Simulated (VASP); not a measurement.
# InPt under changes of volume

One of the cells (17.789 Å³/atom); the others are scaled copies at fixed shape and fractional positions:

```
Pt In
1.0
     1.54117    0.88980    4.32410
    -1.54117    0.88980    4.32410
     0.00000   -1.77960    4.32410
Pt In
1 1
Direct
  0.00000 0.00000 0.00000
  0.50000 0.50000 0.50000
```

The cell comes from a database or a generator and needn't be the stable form of this composition.

| Item | Value |
| --- | --- |
| Program | VASP 6.6.1 |
| Functional | PBEsol |
| Potentials or basis | VASP PAW PBE potentials, release 64 (Pt, In_d) |
| Cutoff | 520 eV |
| k mesh | 8 × 8 × 8 |
| Occupations | fermi-dirac, width 0.05 eV |
| Spin | no spin polarisation |

```csv
volume (Å³/atom),energy over the lowest point (meV/atom),pressure (GPa)
17.078,?,?
17.434,3.61,3.2
17.789,0.00,-0.1
18.145,3.31,-3.0
18.501,12.72,-5.6
```

Problem. What does the run at 17.078 Å³/atom give?

Solution. Energy over the lowest point 15.11 meV/atom; pressure 7.0 GPa.

Worked out: A Birch-Murnaghan fit of order 2 (a polynomial in V^(-2/3)) to the other rows has its minimum at 17.79 Å³/atom with B0 = V·E''(V) = 154 GPa at fixed shape and positions, which overstates the stiffness. It gives 14.74 meV/atom at 17.078 Å³/atom, against the run's 15.11, and -dE/dV = 6.8 GPa, against 7.0.

Energies are extrapolated to zero smearing.

Caveats: the PAW data sets were made with another functional, which shifts forces and pressure a little.

Time and hardware: 5 timed runs behind this (PBEsol equation of state; inputs of 2 atoms) took 24 to 27 s of wall time each (median 26 s), on one MPI rank of Intel Xeon Platinum 8559C (Emerald Rapids). Launch command: `mpirun -np 1 vasp_std > vasp.out`. The hosts were shared, so the times are rough.
